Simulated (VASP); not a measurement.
# GW on SnSe, part 2 of 4

Wanted: how far GW moves the Kohn-Sham levels of SnSe. The cell has space group Pnma. The start is a cell from a database of measured crystal structures.

VASP 6.6.1, plane waves and PAW; the level of theory is named at each step.

So far. Step 2 (Ground state): The cell has a gap of 0.613 eV on mesh and path. Spin-orbit coupling is left out, which can shift or reorder these edges. Forces of up to 0.28 eV/Å remain in these settings.

The database entry behind the starting cell differs from later determinations by our own check (an axis about 0.9 % long against later determinations), so it need not match the best structure at ambient conditions.

### Step 3. Empty bands

Level of this step: PBE; plane waves and PAW (Sn_d_GW, Se_GW) (VASP).

The next step needs empty bands that the ground-state run didn't converge, so the Hamiltonian is diagonalised exactly for NBANDS bands, in a single step. LOPTICS writes the k-derivatives of the orbitals (WAVEDER), which give the long-wavelength limit of the screening.

File INCAR:

```
SYSTEM = SnSe
PREC = Accurate
ENCUT = 300
ISMEAR = 0
SIGMA = 0.01
LREAL = .FALSE.
GGA = PE
NBANDS = 352
ALGO = Exact
NELM = 1
LWAVE = .TRUE.
LCHARG = .FALSE.
LOPTICS = .TRUE.
NEDOS = 1000
CSHIFT = 0.1
```

File POSCAR:

```
SnSe
1.0
   11.4200000000      0.0000000000      0.0000000000
    0.0000000000      4.1900000000      0.0000000000
    0.0000000000      0.0000000000      4.4600000000
Sn Se
4 4
Direct
    0.1230000000      0.2500000000      0.0910000000
    0.3770000000      0.7500000000      0.5910000000
    0.6230000000      0.2500000000      0.4090000000
    0.8770000000      0.7500000000      0.9090000000
    0.3570000000      0.2500000000      0.0160000000
    0.1430000000      0.7500000000      0.5160000000
    0.8570000000      0.2500000000      0.4840000000
    0.6430000000      0.7500000000      0.9840000000
```

File KPOINTS:

```
Automatic mesh
0
Gamma
2 4 4
0 0 0
```

The projector-augmented-wave data sets are Sn_d_GW and Se_GW (PBE family, release 64).

Command:

```
mpirun -np 8 vasp_std
```

What it wrote:

```text
[banner, memory and clock lines left out]
running    8 mpi-ranks, on    1 nodes
 distrk:  each k-point on    8 cores,    1 groups
 distr:  one band on    1 cores,    8 groups

 POSCAR found type information on POSCAR SnSe
 POSCAR found :  2 types and       8 ions
 [... a notice as in an earlier step ...]

 LDA part: xc-table for (Slater+PW92), standard interpolation
 found WAVECAR, reading the header
  number of bands has changed, file:    50 present:   352
  trying to continue reading WAVECAR, but it might fail
 POSCAR, INCAR and KPOINTS ok, starting setup
 FFT: planning ... GRIDC
 FFT: planning ... GRID_SOFT
 FFT: planning ... GRID
 reading WAVECAR
 random initialization beyond band           50
 the WAVECAR file was read successfully
 initial charge from wavefunction
 entering main loop
       N       E                     dE             d eps       ncg     rms          rms(c)
DIA:   1    -0.327360665926E+02   -0.32736E+02    0.00000E+00     0   0.000E+00
   1 F= -.32736067E+02 E0= -.32736067E+02  d E =-.691889E-41
 writing wavefunctions
 optical routines
 imaginary and real dielectric function
 recalculating local potential from charge density
 direction            1
 direction            2
 direction            3
```

Elapsed: 53 s, on 8 MPI ranks of Intel Xeon 6975P-C (Granite Rapids), shared host; peak memory 3.9 GiB.

OUTCAR, selected parts (step 3):

```text
 Found     18 irreducible k-points:

   k-points           NKPTS =     18   k-points in BZ     NKDIM =     18   number of bands    NBANDS=    352

   NELECT =      80.0000    total number of electrons

 E-fermi :   4.0592

  Total        5.3710336      1.4684401      0.7226937      0.0000000      0.0000000      0.0000000
  in kB       40.3230583     11.0243204      5.4256259      0.0000000      0.0000000      0.0000000
  external PRESSURE =      18.9243349 kB  Pullay stress =       0.0000000 kB

 POSITION                                       TOTAL-FORCE (eV/Angst)
 -----------------------------------------------------------------------------------
      1.40466      1.04750      0.40586        -0.278368      0.000000      0.024515
      4.30534      3.14250      2.63586         0.278368      0.000000      0.024515
      7.11466      1.04750      1.82414        -0.278368      0.000000     -0.024515
     10.01534      3.14250      4.05414         0.278368     -0.000000     -0.024515
      4.07694      1.04750      0.07136         0.258157     -0.000000     -0.038125
      1.63306      3.14250      2.30136        -0.258157      0.000000     -0.038125
      9.78694      1.04750      2.15864         0.258157      0.000000      0.038125
      7.34306      3.14250      4.38864        -0.258157      0.000000      0.038125
 -----------------------------------------------------------------------------------
    total drift:                                0.000000      0.000000     -0.000000

  FREE ENERGIE OF THE ION-ELECTRON SYSTEM (eV)
  ---------------------------------------------------
  free  energy   TOTEN  =       -32.7360665926 eV

  energy  without entropy=      -32.7360665926  energy(sigma->0) =      -32.73606659

 plasma frequency squared (from intraband transitions) (eV^2)
  --------------------------------------------------------------------------------------
       0.000       0.000       0.000
       0.000       0.000      -0.000
       0.000       0.000       0.000

[... 15 parts as in an earlier step ...]
```

The gap is read on the k-mesh alone, so it is an upper bound where the band edges lie off the mesh.

A gap read on the k-mesh alone can miss the band edges.

This step gave:

| Property | Result |
| --- | --- |
| gap on the k-mesh | 1.089 eV |
| least direct gap on the k-mesh | 1.312 eV |

WAVECAR now holds 352 bands for 80 electrons. Its independent-particle dielectric tensor has xx, yy, zz = 23.9, 18.5, 17.2 on this mesh, which isn't tested for convergence in mesh or bands and lacks local fields.

### Step 4. G0W0, ENCUTGW 80, bands in the sums 352

This step: G0W0 on PBE; plane waves and PAW (Sn_d_GW, Se_GW) (VASP 6.6.1).

G0W0 keeps orbitals and screening fixed and shifts each of the lowest NBANDSGW levels once.

File INCAR:

```
SYSTEM = SnSe
PREC = Accurate
ENCUT = 300
ISMEAR = 0
SIGMA = 0.01
LREAL = .FALSE.
GGA = PE
NBANDS = 352
ALGO = EVGW0
NELMGW = 1
ENCUTGW = 80
NOMEGA = 48
PRECFOCK = Fast
NBANDSGW = 48
LWAVE = .FALSE.
LCHARG = .FALSE.
```

POSCAR is that of step 3.

KPOINTS is that of step 3.

Command:

```
mpirun -np 8 vasp_std
```

What it wrote:

```text
[banner, memory and clock lines left out]
running    8 mpi-ranks, on    1 nodes
 distrk:  each k-point on    8 cores,    1 groups
 distr:  one band on    1 cores,    8 groups

 POSCAR found type information on POSCAR SnSe
 POSCAR found :  2 types and       8 ions
 [... a notice as in an earlier step ...]

|                                                                             |
|           W    W    AA    RRRRR   N    N  II  N    N   GGGG   !!!           |
|           W    W   A  A   R    R  NN   N  II  NN   N  G    G  !!!           |
|           W    W  A    A  R    R  N N  N  II  N N  N  G       !!!           |
|           W WW W  AAAAAA  RRRRR   N  N N  II  N  N N  G  GGG   !            |
|           WW  WW  A    A  R   R   N   NN  II  N   NN  G    G                |
|           W    W  A    A  R    R  N    N  II  N    N   GGGG   !!!           |
|                                                                             |
|     The default for ENCUTGWSOFT is different in this version of VASP.       |
|     please manually set ENCUTGWSOFT =80 in the INCAR file.                  |
|                                                                             |

 LDA part: xc-table for (Slater+PW92), standard interpolation
 found WAVECAR, reading the header
 POSCAR, INCAR and KPOINTS ok, starting setup
 FFT: planning ... GRIDC
 FFT: planning ... GRID_SOFT
 FFT: planning ... GRID
 reading WAVECAR
 the WAVECAR file was read successfully
 initial charge from wavefunction
 available memory per node:     36.18 GB, setting MAXMEM to     37046

 The Fermi energy was updated, please check that it is located mid-gap
 values below the HOMO (VB) or above the LUMO (CB) will cause erroneous energies
 E-fermi :   4.5105

 calculate exact exchange contribution
 the WAVEDER file was read successfully
energies w=
    0.000    0.000    0.460    0.000    0.919    0.000    1.374    0.000
    1.823    0.000    2.266    0.000    2.702    0.000    3.130    0.000
    3.550    0.000    3.962    0.000    4.367    0.000    4.765    0.000
    5.158    0.000    5.545    0.000    5.930    0.000    6.312    0.000
    6.694    0.000    7.077    0.000    7.462    0.000    7.852    0.000
    8.248    0.000    8.653    0.000    9.070    0.000    9.499    0.000
    9.946    0.000   10.413    0.000   10.904    0.000   11.425    0.000
   11.980    0.000   12.577    0.000   13.223    0.000   13.930    0.000
   14.708    0.000   15.575    0.000   16.550    0.000   17.660    0.000
   18.940    0.000   20.436    0.000   22.214    0.000   24.369    0.000
   27.037    0.000   30.431    0.000   34.895    0.000   41.026    0.000
   49.959    0.000   64.144    0.000   90.043    0.000  152.026    0.000
 responsefunction array rank=     368
 LDA part: xc-table for (Slater+PW92), standard interpolation

 min. memory requirement per mpi rank    347.4 MB, per node   2778.9 MB

 allocating   6 responsefunctions rank=   368
 shmem allocating  48 responsefunctions rank=   368
 response function shared by NCSHMEM nodes    1
 Doing            6  frequencies on each core in blocks of           48
NQ=   1    0.0000    0.0000    0.0000,
|.........|.........|.........|.........|.........|.........|.........|.........
 performed       1406000 updates of chi_q(r,r)
 total number of BLAS operations       1278.31 Gflops
NQ=   2    0.5000    0.0000    0.0000,
|.........|.........|.........|.........|.........|.........|.........|.........
 performed       2812000 updates of chi_q(r,r)
 total number of BLAS operations       2672.95 Gflops
NQ=   3    0.0000    0.2500    0.0000,
|.........|.........|.........|.........|.........|.........|.........|.........
 performed       4556000 updates of chi_q(r,r)
 total number of BLAS operations       4422.26 Gflops
NQ=   4    0.5000    0.2500    0.0000,
|.........|.........|.........|.........|.........|.........|.........|.........
 performed       6300000 updates of chi_q(r,r)
 total number of BLAS operations       6171.56 Gflops
NQ=   5    0.0000    0.5000    0.0000,
|.........|.........|.........|.........|.........|.........|.........|.........
 performed       7706000 updates of chi_q(r,r)
 total number of BLAS operations       7519.06 Gflops
NQ=   6    0.5000    0.5000    0.0000,
|.........|.........|.........|.........|.........|.........|.........|.........
 performed       9112000 updates of chi_q(r,r)
 total number of BLAS operations       8851.03 Gflops
NQ=   7    0.0000    0.0000    0.2500,
|.........|.........|.........|.........|.........|.........|.........|.........
 performed      10856000 updates of chi_q(r,r)
 total number of BLAS operations      10493.31 Gflops
NQ=   8    0.5000    0.0000    0.2500,
|.........|.........|.........|.........|.........|.........|.........|.........
 performed      12600000 updates of chi_q(r,r)
 total number of BLAS operations      12050.54 Gflops
NQ=   9    0.0000    0.2500    0.2500,
|.........|.........|.........|.........|.........|.........|.........|.........
 performed      14480000 updates of chi_q(r,r)
 total number of BLAS operations      13809.74 Gflops
NQ=  10    0.5000    0.2500    0.2500,
|.........|.........|.........|.........|.........|.........|.........|.........
 performed      16360000 updates of chi_q(r,r)
 total number of BLAS operations      15631.21 Gflops
NQ=  11    0.0000    0.5000    0.2500,
|.........|.........|.........|.........|.........|.........|.........|.........
 performed      18104000 updates of chi_q(r,r)
 total number of BLAS operations      17283.08 Gflops
NQ=  12    0.5000    0.5000    0.2500,
|.........|.........|.........|.........|.........|.........|.........|.........
 performed      19848000 updates of chi_q(r,r)
 total number of BLAS operations      19052.21 Gflops
NQ=  13    0.0000    0.0000    0.5000,
|.........|.........|.........|.........|.........|.........|.........|.........
 performed      21254000 updates of chi_q(r,r)
 total number of BLAS operations      20248.43 Gflops
NQ=  14    0.5000    0.0000    0.5000,
|.........|.........|.........|.........|.........|.........|.........|.........
 performed      22660000 updates of chi_q(r,r)
 total number of BLAS operations      21519.17 Gflops
NQ=  15    0.0000    0.2500    0.5000,
|.........|.........|.........|.........|.........|.........|.........|.........
 performed      24404000 updates of chi_q(r,r)
 total number of BLAS operations      23229.17 Gflops
NQ=  16    0.5000    0.2500    0.5000,
|.........|.........|.........|.........|.........|.........|.........|.........
 performed      26148000 updates of chi_q(r,r)
 total number of BLAS operations      24842.85 Gflops
NQ=  17    0.0000    0.5000    0.5000,
|.........|.........|.........|.........|.........|.........|.........|.........
 performed      27554000 updates of chi_q(r,r)
 total number of BLAS operations      26367.15 Gflops
NQ=  18    0.5000    0.5000    0.5000,
|.........|.........|.........|.........|.........|.........|.........|.........
 performed      28960000 updates of chi_q(r,r)
 total number of BLAS operations      27761.79 Gflops
 resolving degeneracies of screened two electron integrals

 calculate QP shifts <psi_nk| G(iteration)W_0 |psi_nk>: iteration 1
 entering main loop
```

Run time: 7.9 min. Hardware: 8 MPI ranks; peak memory 3.1 GiB.

Parts of OUTCAR (step 4):

```text
 Found     18 irreducible k-points:

   k-points           NKPTS =     18   k-points in BZ     NKDIM =     32   number of bands    NBANDS=    352

   NELECT =      80.0000    total number of electrons

 E-fermi :   4.5105

 QP shifts <psi_nk| G(iteration)W_0 |psi_nk>: iteration 1
 for sc-GW calculations column KS-energies equals QP-energies in previous step
 and V_xc(KS)=  KS-energies - (<T + V_ion + V_H > + <T+V_H+V_ion>^1  + <V_x>^1)
 k-point   1 :       0.0000    0.0000    0.0000
  band No.  KS-energies  QP-energies   sigma(KS)   V_xc(KS)     V^pw_x(r,r')   Z            occupation Imag(sigma)
    ...
     37       2.7128       2.4813     -12.1764     -11.8582     -14.2367       0.7276       2.0000       0.1259
     38       3.0614       2.8140     -11.7646     -11.4306     -13.2009       0.7406       2.0000       0.1218
     39       3.4846       3.2504     -11.8725     -11.5556     -13.4366       0.7390       2.0000       0.1103
     40       3.7006       3.4945     -12.0062     -11.7288     -13.4594       0.7427       2.0000       0.1061
     41       5.0550       5.1705      -9.6610      -9.8111      -6.4590       0.7689       0.0000      -0.0536
     42       7.2220       7.4533      -9.9230     -10.2308      -5.9874       0.7515       0.0000      -0.1084
     43       7.3093       7.3830      -9.1061      -9.2028      -5.1315       0.7623       0.0000      -0.1093
     44       7.3331       7.3554      -8.9122      -8.9414      -4.9780       0.7633       0.0000      -0.1106
    ...

 k-point   2 :       0.5000    0.0000    0.0000
  band No.  KS-energies  QP-energies   sigma(KS)   V_xc(KS)     V^pw_x(r,r')   Z            occupation Imag(sigma)
    ...
     37       2.4286       2.1752     -11.9968     -11.6475     -14.1189       0.7256       2.0000       0.1348
     38       2.4286       2.1752     -11.9968     -11.6475     -14.1189       0.7256       2.0000       0.1348
     39       3.6299       3.4142     -12.0058     -11.7146     -13.5374       0.7406       2.0000       0.1078
     40       3.6299       3.4142     -12.0058     -11.7146     -13.5374       0.7406       2.0000       0.1078
     41       6.9083       7.0368      -9.5097      -9.6785      -5.7371       0.7609       0.0000      -0.0983
     42       6.9083       7.0368      -9.5097      -9.6785      -5.7371       0.7609       0.0000      -0.0983
     43       7.0916       7.2571      -9.8045     -10.0227      -6.0137       0.7583       0.0000      -0.0995
     44       7.0916       7.2571      -9.8045     -10.0227      -6.0137       0.7583       0.0000      -0.0995
    ...

 k-point   3 :       0.0000    0.2500    0.0000
  band No.  KS-energies  QP-energies   sigma(KS)   V_xc(KS)     V^pw_x(r,r')   Z            occupation Imag(sigma)
    ...
     37       2.8297       2.5815     -11.6013     -11.2651     -13.1923       0.7384       2.0000       0.1181
     38       3.4071       3.1688     -11.5637     -11.2438     -12.7776       0.7447       2.0000       0.1097
     39       3.4762       3.2482     -12.0250     -11.7167     -13.6110       0.7397       2.0000       0.1108
     40       3.9467       3.8156     -11.9375     -11.7638     -12.6528       0.7547       2.0000       0.0955
     41       5.2587       5.3781      -9.7065      -9.8622      -6.6483       0.7668       0.0000      -0.0591
     42       5.4738       5.6293      -9.7194      -9.9218      -6.3388       0.7683       0.0000      -0.0616
     43       6.5083       6.7346     -10.0847     -10.3834      -6.4238       0.7575       0.0000      -0.0810
     44       6.7093       6.8969      -9.9457     -10.1946      -6.2680       0.7540       0.0000      -0.0885
    ...

[... 8 parts as in an earlier step ...]

[... 5 further parts left out ...]
```

Numbers from this step:

```
quasiparticle gap on the mesh                 : 1.329 eV
smallest direct quasiparticle gap on the mesh : 1.562 eV
gap of the starting orbitals on the mesh      : 1.089 eV
```

GW takes the gap from 1.089 to 1.329 eV. The mesh misses a band edge: at the starting level the path gave a gap 0.48 eV smaller. Spin-orbit coupling is left out. The value holds for 352 bands, ENCUTGW = 80 eV and this mesh, and isn't shown to be converged in them.

### Step 5. Empty bands

This step: PBE; plane waves and PAW (Sn_d_GW, Se_GW) (VASP 6.6.1).

The empty bands are made again, for the run that follows.

File INCAR:

```
SYSTEM = SnSe
PREC = Accurate
ENCUT = 300
ISMEAR = 0
SIGMA = 0.01
LREAL = .FALSE.
GGA = PE
NBANDS = 560
ALGO = Exact
NELM = 1
LWAVE = .TRUE.
LCHARG = .FALSE.
LOPTICS = .TRUE.
NEDOS = 1000
CSHIFT = 0.1
```

POSCAR is that of step 4.

KPOINTS is that of step 4.

Command:

```
mpirun -np 8 vasp_std
```

What it wrote:

```text
[banner, memory and clock lines left out]
running    8 mpi-ranks, on    1 nodes
[...]
[... a notice as in an earlier step ...]

 LDA part: xc-table for (Slater+PW92), standard interpolation
 found WAVECAR, reading the header
  number of bands has changed, file:    50 present:   560
  trying to continue reading WAVECAR, but it might fail
 POSCAR, INCAR and KPOINTS ok, starting setup
[...]
reading WAVECAR
 random initialization beyond band           50
 the WAVECAR file was read successfully
 initial charge from wavefunction
 entering main loop
       N       E                     dE             d eps       ncg     rms          rms(c)
[... 1 cycle as in an earlier step ...]
   1 F= -.32736067E+02 E0= -.32736067E+02  d E =-.202814E-18
 writing wavefunctions
 optical routines
 imaginary and real dielectric function
 recalculating local potential from charge density
 direction            1
 direction            2
 direction            3
```

The job ended after 49 s (8 MPI ranks; peak memory 4 GiB).

OUTCAR, selected parts (step 5):

```text
  Total        5.3710336      1.4684401      0.7226937      0.0000000     -0.0000000      0.0000000
  in kB       40.3230582     11.0243205      5.4256259      0.0000000     -0.0000000      0.0000000
  external PRESSURE =      18.9243349 kB  Pullay stress =       0.0000000 kB

 POSITION                                       TOTAL-FORCE (eV/Angst)
 -----------------------------------------------------------------------------------
      1.40466      1.04750      0.40586        -0.278368      0.000000      0.024515
      4.30534      3.14250      2.63586         0.278368     -0.000000      0.024515
      7.11466      1.04750      1.82414        -0.278368     -0.000000     -0.024515
     10.01534      3.14250      4.05414         0.278368      0.000000     -0.024515
      4.07694      1.04750      0.07136         0.258157     -0.000000     -0.038125
      1.63306      3.14250      2.30136        -0.258157     -0.000000     -0.038125
      9.78694      1.04750      2.15864         0.258157      0.000000      0.038125
      7.34306      3.14250      4.38864        -0.258157     -0.000000      0.038125
 -----------------------------------------------------------------------------------
    total drift:                                0.000000      0.000000     -0.000000

[... 3 parts as in an earlier step ...]

[... 2 further parts left out ...]
[key lines of the parts left out:]
E-fermi :   4.0253
```

WAVECAR now holds 560 bands for 80 electrons.

(Part 2 of 4 ends here.)

[Lines on the potential files, build, host, timing and source positions are cut from VASP's logs without a mark.]

[Logs are printed without paths, hosts, clocks, repeated set-up lines and the standing remarks that a program may print on its own settings, such as how far it seeks lower states.]

[Hosts, paths, dates, database ids (printed as entryN), source tags and the programs' standing remarks are cut or masked in the printed files.]

[Pressures printed for these runs are not shown converged in the cutoff: they can be off by several GPa and have the wrong sign.]

[In band tables of VASP the shares of atoms and orbitals are scaled to a sum of 1 inside the atoms' spheres.]
